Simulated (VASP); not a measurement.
# VPt3 (Pm-3m) in VASP: notebook

Runs on VPt3. Level: PBEsol. Tasks: single point.

All numbers are computed with VASP 6.6.1; they aren't measurements. Logs are shortened: lines on timing, memory, paths and dates and some standing lists are left out, and cuts for length are marked.

## Step 1: The cell of the first run

Symmetry: Pm-3m, No. 221, cubic system. The conventional cell has a = 3.870 Å, b = 3.870 Å, c = 3.870 Å, α = 90.00°, β = 90.00°, γ = 90.00°. V (site symmetry m-3m) has 12 Pt at 2.74 Å within 3.6 Å. Pt (site symmetry 4/mmm) has 4 V at 2.74 Å and 8 Pt at 2.74 Å within 3.6 Å.

## Step 2: Single point, PBEsol, collinear spin, ferromagnetic start

INCAR reads:

```
PREC = Accurate ; ENCUT = 520
EDIFF = 1E-6 ; ISMEAR = 0
SIGMA = 0.1 ; LREAL = F
LASPH = T ; NELM = 150
ALGO = Normal ; ISIF = 2
LWAVE = F ; LCHARG = F
ISPIN = 2 ; MAGMOM = 1.48 0 0 0
LORBIT = 11 ; LMAXMIX = 4
GGA = PS ; NBANDS = 34
```

KPOINTS reads:

```
regular mesh
0
Gamma
  12 12 12
```

POSCAR reads:

```
VPt3
1.0
    3.8696639593      0.0000000000      0.0000000000
    0.0000000000      3.8696639593      0.0000000000
    0.0000000000      0.0000000000      3.8696639593
V Pt
1 3
Direct
    0.0000000000      0.0000000000      0.0000000000
    0.0000000000      0.5000000000      0.5000000000
    0.5000000000      0.0000000000      0.5000000000
    0.5000000000      0.5000000000      0.0000000000
```

Potentials or basis: VASP PAW PBE potentials, release 64 (V_sv, Pt).

The run is started by

```
$ cat potpaw_PBE.64/V_sv/POTCAR potpaw_PBE.64/Pt/POTCAR > POTCAR
$ mpirun -np 1 vasp_std > vasp.out
```

OUTCAR:

```text
PREC = Accurate
   ENCUT = 520
   EDIFF = 1E-6
   ISMEAR = 0
   LREAL = F
   LASPH = T
   NELM = 150
   ISIF = 2
   ISPIN = 2
   LORBIT = 11
   GGA = PS

 ion  position               nearest neighbor table
   1  0.000  0.000  0.000-   2 2.74   3 2.74   4 2.74   2 2.74   3 2.74   2 2.74   4 2.74   2 2.74
                             3 2.74   4 2.74   3 2.74   4 2.74
   2  0.000  0.500  0.500-   1 2.74   3 2.74   4 2.74   1 2.74   4 2.74   1 2.74   3 2.74   1 2.74
                             3 2.74   4 2.74   4 2.74   3 2.74
   3  0.500  0.000  0.500-   1 2.74   2 2.74   4 2.74   1 2.74   4 2.74   2 2.74   4 2.74   4 2.74
                             1 2.74   2 2.74   1 2.74   2 2.74
   4  0.500  0.500  0.000-   1 2.74   2 2.74   3 2.74   2 2.74   3 2.74   1 2.74   3 2.74   3 2.74
                             1 2.74   2 2.74   2 2.74   1 2.74

  LATTYP: Found a simple cubic cell.
 ALAT       =     3.8696639593

  Lattice vectors:

 A1 = (   3.8696639593,   0.0000000000,   0.0000000000)
 A2 = (   0.0000000000,   3.8696639593,   0.0000000000)
 A3 = (   0.0000000000,   0.0000000000,   3.8696639593)

Analysis of symmetry for initial positions (statically):
=====================================================================
 Subroutine PRICEL returns:
 Original cell was already a primitive cell.

 Routine SETGRP: Setting up the symmetry group for a
 simple cubic supercell.

 Subroutine GETGRP returns: Found 48 space group operations
 (whereof 48 operations were pure point group operations)
 out of a pool of 48 trial point group operations.

The static configuration has the point symmetry O_h .

Analysis of symmetry for dynamics (positions and initial velocities):
=====================================================================
 Subroutine PRICEL returns:
 Original cell was already a primitive cell.

 Routine SETGRP: Setting up the symmetry group for a
 simple cubic supercell.

 Subroutine GETGRP returns: Found 48 space group operations
 (whereof 48 operations were pure point group operations)
 out of a pool of 48 trial point group operations.

The dynamic configuration has the point symmetry O_h .

Analysis of structural, dynamic, and magnetic symmetry:
=====================================================================
 Subroutine PRICEL returns:
 Original cell was already a primitive cell.

 Routine SETGRP: Setting up the symmetry group for a
 simple cubic supercell.

 Subroutine GETGRP returns: Found 48 space group operations
 (whereof 48 operations were pure point group operations)
 out of a pool of 48 trial point group operations.

The overall configuration has the point symmetry O_h .

 Subroutine INISYM returns: Found 48 space group operations
 (whereof 48 operations are pure point group operations),
 and found     1 'primitive' translations

----------------------------------------------------------------------------------------

                                     Primitive cell

  volume of cell :      57.9455

  direct lattice vectors                    reciprocal lattice vectors
     3.869663959  0.000000000  0.000000000     0.258420372  0.000000000  0.000000000
     0.000000000  3.869663959  0.000000000     0.000000000  0.258420372  0.000000000
     0.000000000  0.000000000  3.869663959     0.000000000  0.000000000  0.258420372

  length of vectors
     3.869663959  3.869663959  3.869663959     0.258420372  0.258420372  0.258420372

  position of ions in fractional coordinates (direct lattice)
     0.000000000  0.000000000  0.000000000
     0.000000000  0.500000000  0.500000000
     0.500000000  0.000000000  0.500000000
     0.500000000  0.500000000  0.000000000

  ion indices of the primitive-cell ions
   primitive index   ion index
                 1           1
                 2           2
                 3           3
                 4           4

----------------------------------------------------------------------------------------

 KPOINTS: regular mesh

Automatic generation of k-mesh.
 Grid dimensions read from file:
 generate k-points for:   12   12   12

 Generating k-lattice:

  Cartesian coordinates                     Fractional coordinates (reciprocal lattice)
     0.021535031  0.000000000  0.000000000     0.083333333  0.000000000  0.000000000
     0.000000000  0.021535031  0.000000000     0.000000000  0.083333333  0.000000000
     0.000000000  0.000000000  0.021535031     0.000000000  0.000000000  0.083333333

  Length of vectors
     0.021535031  0.021535031  0.021535031

  Shift w.r.t. Gamma in fractional coordinates (k-lattice)
     0.000000000  0.000000000  0.000000000

 Subroutine IBZKPT returns following result:
 ===========================================

 Found     84 irreducible k-points:

 Following reciprocal coordinates:
            Coordinates               Weight
  0.000000  0.000000  0.000000      1.000000
  0.083333  0.000000  0.000000      6.000000
  0.166667  0.000000  0.000000      6.000000
  0.250000  0.000000  0.000000      6.000000
  0.333333  0.000000  0.000000      6.000000
  0.416667  0.000000  0.000000      6.000000
[... 16 lines left out ...]
  0.333333  0.333333  0.000000     12.000000
  0.416667  0.333333  0.000000     24.000000
 [... further k-points ...]
   k-points           NKPTS =     84   k-points in BZ     NKDIM =     84   number of bands    NBANDS=     34
   number of dos      NEDOS =    301   number of ions     NIONS =      4
   total plane-waves  NPLWV =  27000
   dimension x,y,z NGX =    30 NGY =   30 NGZ =   30
   dimension x,y,z NGXF=    60 NGYF=   60 NGZF=   60
   ions per type =               1   3
   NGX,Y,Z   is equivalent  to a cutoff of  12.89, 12.89, 12.89 a.u.
   NGXF,Y,Z  is equivalent  to a cutoff of  25.78, 25.78, 25.78 a.u.
 SYSTEM =  unknown system
   PREC   = accura    normal or accurate (medium, high low for compatibility)
   ISTART =      0    job   : 0-new  1-cont  2-samecut
   ICHARG =      2    charge: 1-file 2-atom 10-const
   ISPIN  =      2    spin polarized calculation?
   LNONCOLLINEAR =      F non collinear calculations
   LSORBIT =      F    spin-orbit coupling
   LASPH  =      T    aspherical Exc in radial PAW
   ENCUT  =  520.0 eV  38.22 Ry    6.18 a.u.   7.20  7.20  7.20*2*pi/ulx,y,z
   NELM   =    150;   NELMIN=  2; NELMDL= -5     # of ELM steps
   EDIFF  = 0.1E-05   stopping-criterion for ELM
   LREAL  =      F    real-space projection
[... 7 lines left out ...]
   TEBEG  =    0.0;   TEEND  =   0.0 temperature during run
   PSTRESS=    0.0 pullay stress
   NELECT =      43.0000    total number of electrons
   NUPDOWN=      -1.0000    fix difference up-down
   EMIN   =  10.00;   EMAX   =-10.00  energy-range for DOS
   EFERMI =   0.00;   METHOD = LEGACY
   ISMEAR =     0;   SIGMA  =   0.10  broadening in eV -4-tet -1-fermi 0-gaus
   EFERMI_NEDOS =   21; number of points for ismear=-14 and -15
   IALGO  =     38    algorithm
   IMIX   =      4    mixing-type and parameters
     AMIX     =   0.40;   BMIX     =  1.00
     AMIX_MAG =   1.60;   BMIX_MAG =  1.00
  volume/ion in A,a.u.               =      14.49        97.76
  Fermi-wavevector in a.u.,A,eV,Ry     =   1.482146  2.800850 29.888701  2.196758
  Thomas-Fermi vector in A             =   2.595969
   LORBIT       =     11    0 simple, 1 ext, 2 COOP (PROOUT), +10 PAW based schemes
   GGA     = PS    functional components
   LHFCALC =     F    Hartree Fock is set to
   AEXX    =    0.0000 exact exchange contribution
   IVDW    =     0    specifies the selected vdW correction
   LEPSILON=     F    determine dielectric tensor
   LRPA    =     F    only Hartree local field effects (RPA)
 spin polarized calculation
 Gauss-broadening in eV      SIGMA  =   0.10
  energy-cutoff  :      520.00
  volume of cell :       57.95
 maximum number of plane-waves:      1596
 NGX is ok and might be reduce to    30
   NGX = 15   NGY = 15   NGZ = 15

 number of electron      42.9999991 magnetization       1.2817310

 Free energy of the ion-electron system (eV)
  ---------------------------------------------------
  ext. energy  EPLUGINS =         0.00000000
  ---------------------------------------------------
  free energy    TOTEN  =       -32.33874941 eV

  energy without entropy =      -32.31678632  energy(sigma->0) =      -32.32776787

 E-fermi :  11.4863     XC(G=0): -13.5640

 val. band max:       11.4835511750   @ k =   0.1667   0.1667   0.0833
 cond. band min:      11.4936138388   @ k =   0.3333   0.3333   0.0000
 fundamental gap:      0.0100626638
 Fermi energy:        11.4863315545

 spin component 1

 k-point     1 :       0.0000    0.0000    0.0000
  band No.  band energies     occupation
      1     -53.6960      1.00000
      2     -27.6331      1.00000
      3     -27.6331      1.00000
      4     -27.6331      1.00000
      5       1.2073      1.00000
      6       4.0197      1.00000
[... 25 lines left out ...]
     32      22.9055      0.00000
     33      22.9060      0.00000

 k-point     2 :       0.0833    0.0000    0.0000
  band No.  band energies     occupation
      1     -53.6959      1.00000
      2     -27.6342      1.00000
      3     -27.6333      1.00000
      4     -27.6333      1.00000
      5       1.3010      1.00000
      6       4.0805      1.00000
[... 25 lines left out ...]
     32      22.8874      0.00000
     33      22.8874      0.00000
[... 754 lines left out ...]
     32      22.7548      0.00000
     33      23.5483      0.00000

 k-point    24 :       0.4167    0.3333    0.0000
  band No.  band energies     occupation
      1     -53.6948      1.00000
      2     -27.6448      1.00000
      3     -27.6421      1.00000
      4     -27.6372      1.00000
      5       4.2226      1.00000
      6       5.3654      1.00000
[... 25 lines left out ...]
     32      22.9742      0.00000
     33      23.3234      0.00000

 [... further k-points ...]

 spin component 2

 k-point     1 :       0.0000    0.0000    0.0000
  band No.  band energies     occupation
      1     -52.3003      1.00000
      2     -26.2542      1.00000
      3     -26.2542      1.00000
      4     -26.2542      1.00000
      5       1.2819      1.00000
      6       4.0428      1.00000
[... 25 lines left out ...]
     32      23.1224      0.00000
     33      23.1415      0.00000

 k-point     2 :       0.0833    0.0000    0.0000
  band No.  band energies     occupation
      1     -52.3002      1.00000
      2     -26.2553      1.00000
      3     -26.2544      1.00000
      4     -26.2544      1.00000
      5       1.3753      1.00000
      6       4.1037      1.00000
[... 25 lines left out ...]
     32      23.0526      0.00000
     33      23.0694      0.00000
[... 754 lines left out ...]
     32      23.0234      0.00000
     33      23.7485      0.00000

 k-point    24 :       0.4167    0.3333    0.0000
  band No.  band energies     occupation
      1     -52.2990      1.00000
      2     -26.2672      1.00000
      3     -26.2642      1.00000
      4     -26.2588      1.00000
      5       4.2668      1.00000
      6       5.4261      1.00000
[... 25 lines left out ...]
     32      23.2010      0.00000
     33      23.5101      0.00000

 [... further k-points ...]

 [bands above 33 left out]

------------------------ aborting loop because EDIFF is reached ----------------------------------------

  FORCE on cell =-STRESS in cart. coord.  units (eV):
  Direction    XX          YY          ZZ          XY          YZ          ZX
  --------------------------------------------------------------------------------------
  -------------------------------------------------------------------------------------
  Total       -0.1034182     -0.1034182     -0.1034182     -0.0000000      0.0000000     -0.0000000
  in kB       -2.8594845     -2.8594845     -2.8594845     -0.0000000      0.0000000     -0.0000000
  external PRESSURE =      -2.8594845 kB  Pullay stress =       0.0000000 kB

 VOLUME and BASIS-vectors are now :
 -----------------------------------------------------------------------------
  energy-cutoff  :      520.00
  volume of cell :       57.95
      direct lattice vectors                 reciprocal lattice vectors
     3.869663959  0.000000000  0.000000000     0.258420372  0.000000000  0.000000000
     0.000000000  3.869663959  0.000000000     0.000000000  0.258420372  0.000000000
     0.000000000  0.000000000  3.869663959     0.000000000  0.000000000  0.258420372

 POSITION                                       TOTAL-FORCE (eV/Angst)
 -----------------------------------------------------------------------------------
      0.00000      0.00000      0.00000         0.000000      0.000000      0.000000
      0.00000      1.93483      1.93483         0.000000      0.000000      0.000000
      1.93483      0.00000      1.93483         0.000000      0.000000      0.000000
      1.93483      1.93483      0.00000         0.000000      0.000000      0.000000
 -----------------------------------------------------------------------------------
    total drift:                                0.000000      0.000000     -0.000000

  FREE ENERGIE OF THE ION-ELECTRON SYSTEM (eV)
  ---------------------------------------------------
  free  energy   TOTEN  =       -32.3387494130 eV

  energy  without entropy=      -32.3167863185  energy(sigma->0) =      -32.32776787

 total charge

# of ion       s       p       d       tot
------------------------------------------
    1        2.263   6.192   2.954  11.409
    2        0.696   0.696   8.047   9.439
    3        0.696   0.696   8.047   9.439
    4        0.696   0.696   8.047   9.439
--------------------------------------------------
tot          4.352   8.281  27.094  39.728

 magnetization (x)

# of ion       s       p       d       tot
------------------------------------------
    1        0.014   0.016   1.365   1.395
    2       -0.007   0.002  -0.073  -0.078
    3       -0.007   0.002  -0.073  -0.078
    4       -0.007   0.002  -0.073  -0.078
--------------------------------------------------
tot         -0.007   0.022   1.145   1.160
```

Wall time 5.9 min (1 thread of Intel Xeon Platinum 8375C at 2.90GHz (Ice Lake), shared host); peak memory 0.36 GiB.

Results:

```
Free energy                                           : -32.3387 eV
Pressure                                              : -0.3 GPa
Net moment                                            : 1.28 μB per cell
Site moments                                          : V +1.40; Pt -0.08 μB
Valence electrons inside the program's atomic spheres : V 11.41; Pt 9.44
```

Levels at points of the mesh, in eV from the Fermi level:
Spin up:
| k point | band 19 | band 20 | band 21 | band 22 | band 23 | band 24 | band 25 | band 26 |
| --- | --- | --- | --- | --- | --- | --- | --- | --- |
| (0.00, 0.00, 0.00) | 0.33 | 0.33 | 0.77 | 0.77 | 1.37 | 1.37 | 1.37 | 1.64 |
| (0.50, 0.00, 0.00) | -2.35 | -1.12 | -0.67 | -0.67 | -0.32 | 0.18 | 0.33 | 1.36 |
| (0.50, 0.50, 0.00) | -2.64 | -2.07 | -2.00 | -0.46 | -0.32 | -0.32 | 1.78 | 1.78 |
| (0.50, 0.50, 0.50) | -0.70 | -0.70 | -0.16 | -0.16 | -0.16 | 0.82 | 0.82 | 0.82 |
Spin down:
| k point | band 19 | band 20 | band 21 | band 22 | band 23 | band 24 |
| --- | --- | --- | --- | --- | --- | --- |
| (0.00, 0.00, 0.00) | 0.28 | 0.28 | 1.77 | 1.77 | 1.77 | 1.84 |
| (0.50, 0.00, 0.00) | -2.38 | -1.17 | 0.25 | 0.25 | 0.28 | 0.98 |
| (0.50, 0.50, 0.00) | -2.12 | -2.07 | -1.95 | 0.64 | 0.64 | 0.95 |
| (0.50, 0.50, 0.50) | -0.52 | -0.52 | -0.21 | -0.21 | -0.21 | 1.53 |

Caveat: the PAW data sets were made with another functional, which shifts forces and pressure a little; spin-orbit coupling is left out, which moves the levels of the heavy elements.

## Step 3: Single point, PBEsol, collinear spin, ferromagnetic start (15.36 Å³/atom)

This run uses another cell than the first one, of 15.36 Å³/atom.

INCAR reads:

```
SYSTEM = VPt3
ALGO = Normal ; EDIFF = 1E-7
ENCUT = 520 ; GGA = PS
ISIF = 2 ; ISMEAR = 0
ISPIN = 2 ; LASPH = .True.
LCHARG = .False. ; LMAXMIX = 4
LORBIT = 11 ; LREAL = .False.
LWAVE = .False. ; MAGMOM = 1.51 0 0 0
NBANDS = 34 ; NELM = 150
PREC = Accurate ; SIGMA = 0.1
```

KPOINTS reads:

```
k-points
0
Gamma
  12 12 12
  0 0 0
```

POSCAR reads:

```
VPt3
1.0
    3.9455589914      0.0000000000      0.0000000000
    0.0000000000      3.9455589914      0.0000000000
    0.0000000000      0.0000000000      3.9455589914
V Pt
1 3
Direct
    0.0000000000      0.0000000000      0.0000000000
    0.0000000000      0.5000000000      0.5000000000
    0.5000000000      0.0000000000      0.5000000000
    0.5000000000      0.5000000000      0.0000000000
```

Potentials or basis: VASP PAW PBE potentials, release 64 (V_sv, Pt).

The run is started by

```
$ cat potpaw_PBE.64/V_sv/POTCAR potpaw_PBE.64/Pt/POTCAR > POTCAR
$ mpirun -np 1 vasp_std > vasp.out
```

Wall time 9.7 min (1 thread of Intel Xeon 8259CL, shared host); peak memory 0.37 GiB.

Results (log left out):

| Item | Value |
| --- | --- |
| Free energy | -32.1782 eV |
| Pressure | -13.9 GPa |
| Net moment | 1.28 μB per cell |
| Site moments | V +1.46; Pt -0.10 μB |
| Valence electrons inside the program's atomic spheres | V 11.31; Pt 9.29 |

Levels at points of the mesh, in eV from the Fermi level:
Spin up:
```tsv
k point	band 18	band 19	band 20	band 21	band 22	band 23	band 24	band 25	band 26	band 27
(0.00, 0.00, 0.00)	0.30	0.30	0.30	0.68	0.68	1.24	1.24	1.24	1.70	1.70
(0.50, 0.00, 0.00)	-2.23	-2.13	-1.01	-0.60	-0.60	-0.29	0.15	0.30	1.23	6.85
(0.50, 0.50, 0.00)	-2.66	-2.39	-1.86	-1.82	-0.42	-0.29	-0.29	1.65	1.65	2.11
(0.50, 0.50, 0.50)	-0.53	-0.53	-0.53	-0.15	-0.15	-0.15	0.74	0.74	0.74	0.74
```
Spin down:
| k point | band 18 | band 19 | band 20 | band 21 | band 22 | band 23 | band 24 | band 25 |
| --- | --- | --- | --- | --- | --- | --- | --- | --- |
| (0.00, 0.00, 0.00) | 0.23 | 0.23 | 0.23 | 1.80 | 1.80 | 1.83 | 1.83 | 1.83 |
| (0.50, 0.00, 0.00) | -2.29 | -2.17 | -1.08 | 0.23 | 0.37 | 0.37 | 1.07 | 1.28 |
| (0.50, 0.50, 0.00) | -2.71 | -1.93 | -1.90 | -1.67 | 0.73 | 0.73 | 1.05 | 1.63 |
| (0.50, 0.50, 0.50) | -0.35 | -0.35 | -0.35 | -0.21 | -0.21 | -0.21 | 1.48 | 1.48 |

Caveat: the cell stands under tension; the PAW data sets were made with another functional, which shifts forces and pressure a little; spin-orbit coupling is left out, which moves the levels of the heavy elements.
